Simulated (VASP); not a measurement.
# InSi7O16 (a cell with a defect) (Cristobalite) in VASP: settings compared

Aim: see how the results for InSi7O16 (a cell with a defect) (Cristobalite) move with the level of theory and the settings. Levels: PBE, r2SCAN. Tasks: electric field gradients.

Everything below comes from runs of VASP 6.6.1. Logs are shortened: lines on timing, memory, paths and dates and some standing lists are left out, and cuts for length are marked.

## (1) The structure

The cell holds a defect, 24 atoms: a = 8.562 Å, b = 8.562 Å, c = 7.046 Å, α = 65.70°, β = 65.70°, γ = 48.59°.

## (2) Electric field gradients, PBE

File INCAR:

```
SYSTEM = InSi7O16
PREC     = Accurate       ! precision mode
ENCUT    = 520            ! plane-wave cutoff, eV
EDIFF    = 1E-8           ! SCF threshold, eV
ISMEAR   = -1             ! smearing method
SIGMA    = 0.01           ! smearing width, eV
LREAL    = Auto         
LASPH    = .TRUE.         ! aspherical terms in the spheres
NELM     = 100            ! most SCF steps
ALGO     = Fast           ! electronic algorithm
ISIF     = 2              ! what is computed and relaxed
LWAVE    = .FALSE.        ! write WAVECAR
LCHARG   = .FALSE.        ! write CHGCAR
GGA      = PE             ! functional
LEFG     = .TRUE.       
NELECT   = 138.0        
NBANDS   = 86             ! bands
```

File KPOINTS:

```
Automatic mesh
0
G
  3 3 3
  0 0 0
```

File POSCAR:

```
InSi7O16
1.0
    0.0000000000      4.9820000000      6.9630000000
    4.9820000000      0.0000000000      6.9630000000
    4.9820000000      4.9820000000      0.0000000000
In Si O
1 7 16
Direct
    0.0000000000      0.0000000000      0.2989700000
    0.5000000000      0.5000000000      0.7989700000
    0.4239700000      0.8260300000      0.3750000000
    0.9239700000      0.3260300000      0.8750000000
    0.2500000000      0.2500000000      0.4510300000
    0.7500000000      0.7500000000      0.9510300000
    0.0760300000      0.6739700000      0.1250000000
    0.5760300000      0.1739700000      0.6250000000
    0.0208550000      0.1572750000      0.0826150000
    0.5208550000      0.6572750000      0.5826150000
    0.3857450000      0.0423850000      0.3541450000
    0.8857450000      0.5423850000      0.8541450000
    0.4072750000      0.2708550000      0.4892550000
    0.9072750000      0.7708550000      0.9892550000
    0.2923850000      0.6357450000      0.9677250000
    0.7923850000      0.1357450000      0.4677250000
    0.1142550000      0.4576150000      0.2822750000
    0.6142550000      0.9576150000      0.7822750000
    0.0927250000      0.2291450000      0.6673850000
    0.5927250000      0.7291450000      0.1673850000
    0.2076150000      0.8642550000      0.3958550000
    0.7076150000      0.3642550000      0.8958550000
    0.4791450000      0.3427250000      0.7607450000
    0.9791450000      0.8427250000      0.2607450000
```

Potentials or basis: VASP PAW PBE potentials, release 64 (In_d, Si, O).

Command:

```console
cat potpaw_PBE.64/In_d/POTCAR potpaw_PBE.64/Si/POTCAR potpaw_PBE.64/O/POTCAR > POTCAR
mpirun -np 1 vasp_std > vasp.out
```

OUTCAR:

```text
SYSTEM = InSi7O16
   PREC = Accurate
   ENCUT = 520
   EDIFF = 1E-8
   ISMEAR = -1
   LREAL = Auto
   LASPH = .TRUE.
   NELM = 100
   ISIF = 2
   GGA = PE
   NELECT = 138.0

 ion  position               nearest neighbor table
   1  0.000  0.000  0.299-  24 1.60   9 1.60  21 1.61  16 1.61   3 3.08   4 3.08   7 3.08   8 3.08

   2  0.500  0.500  0.799-  23 1.60  10 1.60  22 1.61  15 1.61   3 3.08   4 3.08   7 3.08   8 3.08

   3  0.424  0.826  0.375-  11 1.60  21 1.60  20 1.61  10 1.61   1 3.08   2 3.08   5 3.08   6 3.08
[... 13 lines left out ...]
  11  0.386  0.042  0.354-   3 1.60   5 1.61
  12  0.886  0.542  0.854-   4 1.60   6 1.61
  13  0.407  0.271  0.489-   5 1.60   8 1.61
  14  0.907  0.771  0.989-   6 1.60   7 1.61
[... 8 lines left out ...]
  23  0.479  0.343  0.761-   2 1.60   8 1.61
  24  0.979  0.843  0.261-   1 1.60   7 1.61

  LATTYP: Found a body centered tetragonal cell.
 ALAT       =     7.0456119677
 C/A-ratio  =     1.9765493847

  Lattice vectors:

 A1 = (  -4.9820000000,   0.0000000000,   6.9630000000)
 A2 = (   4.9820000000,   0.0000000000,   6.9630000000)
 A3 = (   0.0000000000,   4.9820000000,  -6.9630000000)

Analysis of symmetry for initial positions (statically):
=====================================================================
 Subroutine PRICEL returns:
 Original cell was already a primitive cell.

 Routine SETGRP: Setting up the symmetry group for a
 body centered tetragonal supercell.

 Subroutine GETGRP returns: Found  2 space group operations
 (whereof  2 operations were pure point group operations)
 out of a pool of 16 trial point group operations.

The static configuration has the point symmetry C_2 .

Analysis of symmetry for dynamics (positions and initial velocities):
=====================================================================
 Subroutine PRICEL returns:
 Original cell was already a primitive cell.

 Routine SETGRP: Setting up the symmetry group for a
 body centered tetragonal supercell.

 Subroutine GETGRP returns: Found  2 space group operations
 (whereof  2 operations were pure point group operations)
[... 1025 lines left out ...]
     81      10.1877      0.00000
 [bands above 81 left out]

------------------------ aborting loop because EDIFF is reached ----------------------------------------

  FORCE on cell =-STRESS in cart. coord.  units (eV):
  Direction    XX          YY          ZZ          XY          YZ          ZX
  --------------------------------------------------------------------------------------
  -------------------------------------------------------------------------------------
  Total       67.0755085     67.0755085     70.6143484     -0.0500033     -0.5170546      0.5170356
  in kB      310.9143158    310.9143158    327.3178583     -0.2317796     -2.3966971      2.3966092
  external PRESSURE =     316.3821633 kB  Pullay stress =       0.0000000 kB

 VOLUME and BASIS-vectors are now :
 -----------------------------------------------------------------------------
  energy-cutoff  :      520.00
  volume of cell :      345.65
      direct lattice vectors                 reciprocal lattice vectors
     0.000000000  4.982000000  6.963000000    -0.100361301  0.100361301  0.071808129
     4.982000000  0.000000000  6.963000000     0.100361301 -0.100361301  0.071808129
     4.982000000  4.982000000  0.000000000     0.100361301  0.100361301 -0.071808129

 POSITION                                       TOTAL-FORCE (eV/Angst)
 -----------------------------------------------------------------------------------
      1.48947      1.48947      0.00000        -0.046918     -0.046918     -0.000000
      6.47147      6.47147      6.96300        -0.112720     -0.112720     -0.000000
      5.98353      3.98047      8.70375         0.295015     -0.962206     -1.956143
      5.98353      8.96247      8.70375         0.079897      2.369485     -0.394399
      3.49253      3.49253      3.48150        -0.084415     -0.212286     -0.057513
      8.47453      8.47453     10.44450        -0.212286     -0.084415      0.057513
[... 16 lines left out ...]
      5.49749      6.17713      5.72268         0.860878     -0.041853     -0.570719
      5.49749      6.17713     12.68568       -14.121554     -4.084018    -16.962728
 -----------------------------------------------------------------------------------
    total drift:                               -0.001724     -0.001815      0.000039

  FREE ENERGIE OF THE ION-ELECTRON SYSTEM (eV)
  ---------------------------------------------------
  free  energy   TOTEN  =      -165.5501712750 eV

  energy  without entropy=     -165.5501712750  energy(sigma->0) =     -165.55017127

 Electric field gradients (V/A^2)
---------------------------------------------------------------------
 ion       V_xx      V_yy      V_zz      V_xy      V_xz      V_yz
---------------------------------------------------------------------
   1      13.985    13.986   -27.971    -0.851     4.203    -4.204
   2       0.789     0.790    -1.579     0.172     1.993    -1.994
   3       8.397     1.616   -10.014     2.463     5.342    -9.693
   4       8.970   -14.776     5.806    -2.386     2.069     6.901
   5       0.907     0.555    -1.462    -0.370    -1.134     0.941
   6       0.556     0.906    -1.462    -0.370    -0.942     1.133
[... 16 lines left out ...]
  23      35.738   -42.265     6.527    18.306    61.673    13.152
  24      49.151   -37.237   -11.914    13.760    40.185     7.142
---------------------------------------------------------------------

 Electric field gradients after diagonalization (V/A^2)
 (convention: |V_zz| > |V_xx| > |V_yy|)
----------------------------------------------------------------------
 ion       V_xx      V_yy      V_zz     asymmetry (V_yy - V_xx)/ V_zz
----------------------------------------------------------------------
   1      15.647    13.134   -28.781       0.087
   2       2.545     0.962    -3.507       0.451
   3       9.840     7.023   -16.863       0.167
   4      10.049     7.145   -17.195       0.169
   5       1.800     0.329    -2.130       0.691
   6       1.800     0.330    -2.130       0.690
[... 16 lines left out ...]
  23     -46.398   -41.994    88.391       0.050
  24     -39.461   -31.839    71.300       0.107
----------------------------------------------------------------------

           NMR quadrupolar parameters

 Cq : quadrupolar parameter    Cq=e*Q*V_zz/h
 eta: asymmetry parameters     (V_yy - V_xx)/ V_zz
 Q  : nuclear electric quadrupole moment in mb (millibarn)
----------------------------------------------------------------------
 ion       Cq(MHz)       eta       Q (mb)
----------------------------------------------------------------------
   1      -0.070       0.087       1.000
   2      -0.008       0.451       1.000
   3      -0.041       0.167       1.000
   4      -0.042       0.169       1.000
   5      -0.005       0.691       1.000
   6      -0.005       0.690       1.000
[... 16 lines left out ...]
  23       0.214       0.050       1.000
  24       0.172       0.107       1.000
----------------------------------------------------------------------
```

OSZICAR:

```text
N       E                     dE             d eps       ncg     rms          rms(c)
DAV:   1     0.133134196263E+04    0.13313E+04   -0.69090E+04  1720   0.157E+03
DAV:   2    -0.279261561248E+02   -0.13593E+04   -0.13018E+04  2040   0.397E+02
[... 23 lines left out ...]
RMM:  26    -0.165550171331E+03    0.42909E-06   -0.14739E-06  2946   0.361E-03    0.364E-03
RMM:  27    -0.165550171339E+03   -0.83746E-08   -0.10086E-07  1877   0.122E-03    0.211E-03
RMM:  28    -0.165550171307E+03    0.31629E-07   -0.10086E-07  2002   0.965E-04    0.576E-04
RMM:  29    -0.165550171295E+03    0.12915E-07   -0.11316E-08  1367   0.504E-04    0.290E-04
RMM:  30    -0.165550171273E+03    0.21289E-07   -0.30596E-08  1482   0.640E-04    0.404E-04
RMM:  31    -0.165550171275E+03   -0.17390E-08   -0.75207E-09  1323   0.560E-04
   1 F= -.16555017E+03 E0= -.16555017E+03  d E =-.858838E-14
```

Wall time 11 min (1 thread of AMD EPYC 9R45 (Zen 5), shared host); peak memory 0.56 GiB.

Results:

```
Free energy            : -165.5502 eV
Largest force          : 22.446 eV/Å
Band gap on the k mesh : 4.15 eV, direct
```

Forces on the atoms (eV/Å):
```
In   -0.047  -0.047   0.000
Si   -0.113  -0.113   0.000
Si    0.295  -0.962  -1.956
Si    0.080   2.369  -0.394
Si   -0.084  -0.212  -0.058
Si   -0.212  -0.084   0.058
Si    2.369   0.080   0.394
Si   -0.962   0.295   1.956
O    -4.084 -14.122  16.963
O    -0.042   0.861   0.571
O     0.077   0.046   0.872
O     0.200  -0.558   0.794
O     0.175  -0.466  -0.024
O    -0.339  -0.545   0.090
O    -0.352   0.145   0.557
O    20.375  -2.696  -7.343
O    -0.558   0.200  -0.794
O     0.046   0.077  -0.872
O    -0.545  -0.339  -0.090
O    -0.466   0.175   0.024
O    -2.696  20.375   7.343
O     0.145  -0.352  -0.557
O     0.861  -0.042  -0.571
O   -14.122  -4.084 -16.963
```

Electric field gradients, principal values (V/Å²):
```csv
atom,Vxx,Vyy,Vzz
1 In,13.134,15.647,-28.781
2 Si,0.962,2.545,-3.507
3 Si,7.023,9.840,-16.863
4 Si,7.145,10.049,-17.195
5 Si,0.329,1.800,-2.130
6 Si,0.330,1.800,-2.130
7 Si,7.145,10.050,-17.196
8 Si,7.022,9.841,-16.863
9 O,-31.836,-39.459,71.294
10 O,-41.988,-46.397,88.385
11 O,-37.843,-48.914,86.757
12 O,-35.120,-50.920,86.039
13 O,-35.086,-49.283,84.369
14 O,-35.174,-49.707,84.881
15 O,-35.201,-49.213,84.414
16 O,-31.387,-38.199,69.586
17 O,-35.117,-50.919,86.036
18 O,-37.837,-48.917,86.754
19 O,-35.172,-49.704,84.875
20 O,-35.082,-49.281,84.363
21 O,-31.392,-38.198,69.590
22 O,-35.206,-49.211,84.417
23 O,-41.994,-46.398,88.391
24 O,-31.839,-39.461,71.300
```

Caveat: the cell carries a net charge on a neutralising background, which shifts energy and pressure; the cell is charged against a uniform background, so pressure and absolute levels hang on convention; the pressure on the cell as given is tens of GPa; spin-orbit coupling is left out, which moves the levels of the heavy elements. As with any semilocal functional, this PBE gap is likely too small.

[end of part 1 of 3]
